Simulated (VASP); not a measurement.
# YCo2 (Fd-3m) in VASP: a series of runs

YCo2 is run at these levels: PBEsol; tasks: single point.

All numbers are computed with VASP 6.6.1; they aren't measurements. Logs are shortened: lines on timing, memory, paths and dates and some standing lists are left out, and cuts for length are marked.

## (1) The cell of the first run

The structure is cubic, space group Fd-3m (No. 227). The conventional cell has a = 7.052 Å, b = 7.052 Å, c = 7.052 Å, α = 90.00°, β = 90.00°, γ = 90.00°. Y (site symmetry -43m) has 12 Co at 2.92 Å and 4 Y at 3.05 Å within 3.9 Å. Within 3.3 Å of Co (site symmetry -3m) lie 6 Co at 2.49 Å and 6 Y at 2.92 Å.

## (2) Single point, PBEsol, collinear spin, ferromagnetic start

The input, INCAR:

```
ALGO     = Normal         # electronic algorithm
EDIFF    = 1E-7           # SCF threshold, eV
ENCUT    = 520            # plane-wave cutoff, eV
GGA      = PS             # functional
ISIF     = 2              # what is computed and relaxed
ISMEAR   = -1             # smearing method
ISPIN    = 2              # spin polarisation
LASPH    = True           # aspherical terms in the spheres
LCHARG   = False          # write CHGCAR
LMAXMIX  = 4              # l up to which the mixer works
LORBIT   = 11             # projections on sites
LREAL    = False          # projectors in reciprocal space
LWAVE    = False          # write WAVECAR
MAGMOM   = 0 0 2 2 2 2    # initial moments
NBANDS   = 42             # bands
NELM     = 150            # most SCF steps
PREC     = Accurate       # precision mode
SIGMA    = 0.05           # smearing width, eV
```

The input, KPOINTS:

```
k-points
0
Gamma
  7 7 7
```

The input, POSCAR:

```
YCo2
1.0
    0.0000000000      3.5261487537      3.5261487537
    3.5261487537      0.0000000000      3.5261487537
    3.5261487537      3.5261487537      0.0000000000
Y Co
2 4
Direct
    0.7500000000      0.7500000000      0.7500000000
    0.5000000000      0.5000000000      0.5000000000
    0.1250000000      0.6250000000      0.1250000000
    0.1250000000      0.1250000000      0.6250000000
    0.6250000000      0.1250000000      0.1250000000
    0.1250000000      0.1250000000      0.1250000000
```

Potentials or basis: VASP PAW PBE potentials, release 64 (Y_sv, Co).

Command:

```
$ cat potpaw_PBE.64/Y_sv/POTCAR potpaw_PBE.64/Co/POTCAR > POTCAR
$ mpirun -np 1 vasp_std > vasp.out
```

OUTCAR:

```text
EDIFF = 1E-7
   ENCUT = 520
   GGA = PS
   ISIF = 2
   ISMEAR = -1
   ISPIN = 2
   LASPH = True
   LORBIT = 11
   LREAL = False
   NELM = 150
   PREC = Accurate

 ion  position               nearest neighbor table
   1  0.750  0.750  0.750-   3 2.92   4 2.92   5 2.92   3 2.92   5 2.92   6 2.92   4 2.92   5 2.92
                             6 2.92   3 2.92   4 2.92   6 2.92   2 3.05   2 3.05   2 3.05   2 3.05
   2  0.500  0.500  0.500-   3 2.92   4 2.92   6 2.92   4 2.92   5 2.92   6 2.92   3 2.92   5 2.92
                             6 2.92   3 2.92   4 2.92   5 2.92   1 3.05   1 3.05   1 3.05   1 3.05
   3  0.125  0.625  0.125-   6 2.49   4 2.49   4 2.49   5 2.49   6 2.49   5 2.49   1 2.92   1 2.92
                             2 2.92   1 2.92   2 2.92   2 2.92
   4  0.125  0.125  0.625-   6 2.49   3 2.49   5 2.49   6 2.49   3 2.49   5 2.49   1 2.92   2 2.92
                             2 2.92   1 2.92   2 2.92   1 2.92
   5  0.625  0.125  0.125-   6 2.49   4 2.49   3 2.49   3 2.49   4 2.49   6 2.49   1 2.92   2 2.92
                             1 2.92   2 2.92   1 2.92   2 2.92
   6  0.125  0.125  0.125-   3 2.49   4 2.49   5 2.49   4 2.49   3 2.49   5 2.49   2 2.92   1 2.92
                             2 2.92   1 2.92   2 2.92   1 2.92

  LATTYP: Found a face centered cubic cell.
 ALAT       =     7.0522975074

  Lattice vectors:

 A1 = (   0.0000000000,   3.5261487537,   3.5261487537)
 A2 = (   3.5261487537,   0.0000000000,   3.5261487537)
 A3 = (   3.5261487537,   3.5261487537,   0.0000000000)

Analysis of symmetry for initial positions (statically):
=====================================================================
 Subroutine PRICEL returns:
 Original cell was already a primitive cell.

 Routine SETGRP: Setting up the symmetry group for a
 face centered cubic supercell.

 Subroutine GETGRP returns: Found 48 space group operations
 (whereof 24 operations were pure point group operations)
 out of a pool of 48 trial point group operations.

The static configuration has the point symmetry T_d .
 The point group associated with its full space group is O_h .

Analysis of symmetry for dynamics (positions and initial velocities):
=====================================================================
 Subroutine PRICEL returns:
 Original cell was already a primitive cell.

 Routine SETGRP: Setting up the symmetry group for a
 face centered cubic supercell.

 Subroutine GETGRP returns: Found 48 space group operations
 (whereof 24 operations were pure point group operations)
 out of a pool of 48 trial point group operations.

The dynamic configuration has the point symmetry T_d .
 The point group associated with its full space group is O_h .

Analysis of structural, dynamic, and magnetic symmetry:
=====================================================================
 Subroutine PRICEL returns:
 Original cell was already a primitive cell.

 Routine SETGRP: Setting up the symmetry group for a
 face centered cubic supercell.

 Subroutine GETGRP returns: Found 48 space group operations
 (whereof 24 operations were pure point group operations)
 out of a pool of 48 trial point group operations.

The overall configuration has the point symmetry T_d .
 The point group associated with its full space group is O_h .

 Subroutine INISYM returns: Found 48 space group operations
 (whereof 24 operations are pure point group operations),
 and found     1 'primitive' translations

----------------------------------------------------------------------------------------

                                     Primitive cell

  volume of cell :      87.6863

  direct lattice vectors                    reciprocal lattice vectors
     0.000000000  3.526148754  3.526148754    -0.141797762  0.141797762  0.141797762
     3.526148754  0.000000000  3.526148754     0.141797762 -0.141797762  0.141797762
     3.526148754  3.526148754  0.000000000     0.141797762  0.141797762 -0.141797762

  length of vectors
     4.986727390  4.986727390  4.986727390     0.245600927  0.245600927  0.245600927

  position of ions in fractional coordinates (direct lattice)
     0.750000000  0.750000000  0.750000000
     0.500000000  0.500000000  0.500000000
     0.125000000  0.625000000  0.125000000
     0.125000000  0.125000000  0.625000000
     0.625000000  0.125000000  0.125000000
     0.125000000  0.125000000  0.125000000

  ion indices of the primitive-cell ions
   primitive index   ion index
                 1           1
                 2           2
                 3           3
                 4           4
                 5           5
                 6           6

----------------------------------------------------------------------------------------

 KPOINTS: k-points

Automatic generation of k-mesh.
 Grid dimensions read from file:
 generate k-points for:    7    7    7

 Generating k-lattice:

  Cartesian coordinates                     Fractional coordinates (reciprocal lattice)
    -0.020256823  0.020256823  0.020256823     0.142857143  0.000000000  0.000000000
     0.020256823 -0.020256823  0.020256823     0.000000000  0.142857143  0.000000000
     0.020256823  0.020256823 -0.020256823     0.000000000  0.000000000  0.142857143

  Length of vectors
     0.035085847  0.035085847  0.035085847

  Shift w.r.t. Gamma in fractional coordinates (k-lattice)
     0.000000000  0.000000000  0.000000000

 Subroutine IBZKPT returns following result:
 ===========================================

 Found     20 irreducible k-points:

 Following reciprocal coordinates:
            Coordinates               Weight
  0.000000  0.000000  0.000000      1.000000
  0.142857  0.000000  0.000000      8.000000
  0.285714  0.000000  0.000000      8.000000
  0.428571  0.000000  0.000000      8.000000
  0.142857  0.142857  0.000000      6.000000
  0.285714  0.142857  0.000000     24.000000
[... 12 lines left out ...]
 -0.428571  0.428571  0.142857     24.000000
 -0.285714  0.428571  0.142857     24.000000
   k-points           NKPTS =     20   k-points in BZ     NKDIM =     20   number of bands    NBANDS=     42
   number of dos      NEDOS =    301   number of ions     NIONS =      6
   total plane-waves  NPLWV =  64000
   dimension x,y,z NGX =    40 NGY =   40 NGZ =   40
   dimension x,y,z NGXF=    80 NGYF=   80 NGZF=   80
   ions per type =               2   4
   NGX,Y,Z   is equivalent  to a cutoff of  13.34, 13.34, 13.34 a.u.
   NGXF,Y,Z  is equivalent  to a cutoff of  26.67, 26.67, 26.67 a.u.
 SYSTEM =  unknown system
   PREC   = accura    normal or accurate (medium, high low for compatibility)
   ISTART =      0    job   : 0-new  1-cont  2-samecut
   ICHARG =      2    charge: 1-file 2-atom 10-const
   ISPIN  =      2    spin polarized calculation?
   LNONCOLLINEAR =      F non collinear calculations
   LSORBIT =      F    spin-orbit coupling
   LASPH  =      T    aspherical Exc in radial PAW
   ENCUT  =  520.0 eV  38.22 Ry    6.18 a.u.   9.27  9.27  9.27*2*pi/ulx,y,z
   NELM   =    150;   NELMIN=  2; NELMDL= -5     # of ELM steps
   EDIFF  = 0.1E-06   stopping-criterion for ELM
   LREAL  =      F    real-space projection
   EDIFFG = 0.1E-05   stopping-criterion for IOM
   NSW    =      0    number of steps for IOM
   IBRION =     -1    ionic relax: 0-MD 1-quasi-New 2-CG
   NFREE  =      0    steps in history (QN), initial steepest desc. (CG)
   ISIF   =      2    stress and relaxation
   ISYM   =      2    0-nonsym 1-usesym 2-fastsym
   POTIM  = 0.5000    time-step for ionic-motion
   TEBEG  =    0.0;   TEEND  =   0.0 temperature during run
   PSTRESS=    0.0 pullay stress
   NELECT =      58.0000    total number of electrons
   NUPDOWN=      -1.0000    fix difference up-down
   EMIN   =  10.00;   EMAX   =-10.00  energy-range for DOS
   EFERMI =   0.00;   METHOD = LEGACY
   ISMEAR =    -1;   SIGMA  =   0.05  broadening in eV -4-tet -1-fermi 0-gaus
   EFERMI_NEDOS =   21; number of points for ismear=-14 and -15
   IALGO  =     38    algorithm
   IMIX   =      4    mixing-type and parameters
     AMIX     =   0.40;   BMIX     =  1.00
     AMIX_MAG =   1.60;   BMIX_MAG =  1.00
  volume/ion in A,a.u.               =      14.61        98.62
  Fermi-wavevector in a.u.,A,eV,Ry     =   1.426396  2.695498 27.682500  2.034606
  Thomas-Fermi vector in A             =   2.546678
   LORBIT       =     11    0 simple, 1 ext, 2 COOP (PROOUT), +10 PAW based schemes
   GGA     = PS    functional components
   LHFCALC =     F    Hartree Fock is set to
   AEXX    =    0.0000 exact exchange contribution
   IVDW    =     0    specifies the selected vdW correction
   LEPSILON=     F    determine dielectric tensor
   LRPA    =     F    only Hartree local field effects (RPA)
 spin polarized calculation
  energy-cutoff  :      520.00
  volume of cell :       87.69
 maximum number of plane-waves:      2397
 NGX is ok and might be reduce to    40
   NGX = 19   NGY = 19   NGZ = 19

 number of electron      57.9999993 magnetization      -0.0003717

 number of electron      57.9999993 magnetization       0.0011665

 Free energy of the ion-electron system (eV)
  ---------------------------------------------------
  ext. energy  EPLUGINS =         0.00000000
  ---------------------------------------------------
  free energy    TOTEN  =       -45.73209846 eV

  energy without entropy =      -45.67048430  energy(sigma->0) =      -45.70129138

 E-fermi :   7.2538     XC(G=0): -12.4055

 val. band max:        7.2476479225   @ k =   0.2857   0.2857   0.0000
 cond. band min:       7.2592899725   @ k =  -0.1429   0.1429   0.0000
 fundamental gap:      0.0116420500
 Fermi energy:         7.2538206783

 spin component 1

 k-point     1 :       0.0000    0.0000    0.0000
  band No.  band energies     occupation
      1     -34.4485      1.00000
      2     -34.1561      1.00000
      3     -14.7966      1.00000
      4     -14.7966      1.00000
      5     -14.7966      1.00000
      6     -14.1727      1.00000
[... 869 lines left out ...]
     40      12.0785      0.00000
     41      12.6356      0.00000
 Fermi energy:         7.2538206783

 spin component 2

 k-point     1 :       0.0000    0.0000    0.0000
  band No.  band energies     occupation
      1     -34.4485      1.00000
      2     -34.1561      1.00000
      3     -14.7966      1.00000
      4     -14.7966      1.00000
      5     -14.7966      1.00000
      6     -14.1727      1.00000
[... 869 lines left out ...]
     40      12.0785      0.00000
     41      12.6356      0.00000
 [bands above 41 left out]

------------------------ aborting loop because EDIFF is reached ----------------------------------------

  FORCE on cell =-STRESS in cart. coord.  units (eV):
  Direction    XX          YY          ZZ          XY          YZ          ZX
  --------------------------------------------------------------------------------------
  -------------------------------------------------------------------------------------
  Total       -1.8867892     -1.8867892     -1.8867892     -0.0000000     -0.0000000     -0.0000000
  in kB      -34.4748263    -34.4748263    -34.4748263     -0.0000000     -0.0000000     -0.0000000
  external PRESSURE =     -34.4748263 kB  Pullay stress =       0.0000000 kB

 VOLUME and BASIS-vectors are now :
 -----------------------------------------------------------------------------
  energy-cutoff  :      520.00
  volume of cell :       87.69
      direct lattice vectors                 reciprocal lattice vectors
     0.000000000  3.526148754  3.526148754    -0.141797762  0.141797762  0.141797762
     3.526148754  0.000000000  3.526148754     0.141797762 -0.141797762  0.141797762
     3.526148754  3.526148754  0.000000000     0.141797762  0.141797762 -0.141797762

 POSITION                                       TOTAL-FORCE (eV/Angst)
 -----------------------------------------------------------------------------------
      5.28922      5.28922      5.28922         0.000000      0.000000      0.000000
      3.52615      3.52615      3.52615        -0.000000     -0.000000     -0.000000
      2.64461      0.88154      2.64461         0.000000     -0.000000     -0.000000
      2.64461      2.64461      0.88154        -0.000000     -0.000000     -0.000000
      0.88154      2.64461      2.64461         0.000000     -0.000000     -0.000000
      0.88154      0.88154      0.88154         0.000000     -0.000000     -0.000000
 -----------------------------------------------------------------------------------
    total drift:                                0.000000     -0.000000      0.000000

  FREE ENERGIE OF THE ION-ELECTRON SYSTEM (eV)
  ---------------------------------------------------
  free  energy   TOTEN  =       -45.7320984615 eV

  energy  without entropy=      -45.6704843004  energy(sigma->0) =      -45.70129138

 total charge

# of ion       s       p       d       f       tot
--------------------------------------------------
    1        2.279   6.460   1.241   0.060  10.040
    2        2.279   6.460   1.241   0.060  10.040
    3        0.515   0.433   7.324   0.000   8.272
    4        0.515   0.433   7.324   0.000   8.272
    5        0.515   0.433   7.324   0.000   8.272
    6        0.515   0.433   7.324   0.000   8.272
--------------------------------------------------
tot          6.616  14.652  31.779   0.121  53.168

 magnetization (x)

# of ion       s       p       d       f       tot
--------------------------------------------------
    1        0.000  -0.000  -0.000  -0.000  -0.000
    2        0.000  -0.000  -0.000  -0.000  -0.000
    3       -0.000  -0.000   0.000   0.000   0.000
    4       -0.000  -0.000   0.000   0.000   0.000
    5       -0.000  -0.000   0.000   0.000   0.000
    6       -0.000  -0.000   0.000   0.000   0.000
--------------------------------------------------
tot         -0.000  -0.000   0.001  -0.000   0.001
```

Wall time 6.5 min (1 thread of Intel Xeon Platinum 8488C (Sapphire Rapids), shared host); peak memory 0.36 GiB.

What came out:

```yaml
Free_energy: -45.7321 eV
Pressure: -3.4 GPa
Band_gap_on_the_k_mesh: zero (filled and empty bands overlap)
Net_moment: 0.00 μB per cell
Valence_electrons_inside_the_program's_atomic_spheres: Y 10.04; Co 8.27
```

Levels at points of the mesh, in eV from the Fermi level:
Spin up:
| k point | band 27 | band 28 | band 29 | band 30 | band 31 | band 32 |
| --- | --- | --- | --- | --- | --- | --- |
| (0.00, 0.00, 0.00) | -0.30 | -0.30 | 0.29 | 0.29 | 0.29 | 0.76 |
Spin down:
```tsv
k point	band 27	band 28	band 29	band 30	band 31	band 32
(0.00, 0.00, 0.00)	-0.29	-0.29	0.29	0.29	0.29	0.76
```

Caveat: the cell stands under tension; the PAW data sets were made with another functional, which shifts forces and pressure a little.

(Part 1 of 2 ends here.)
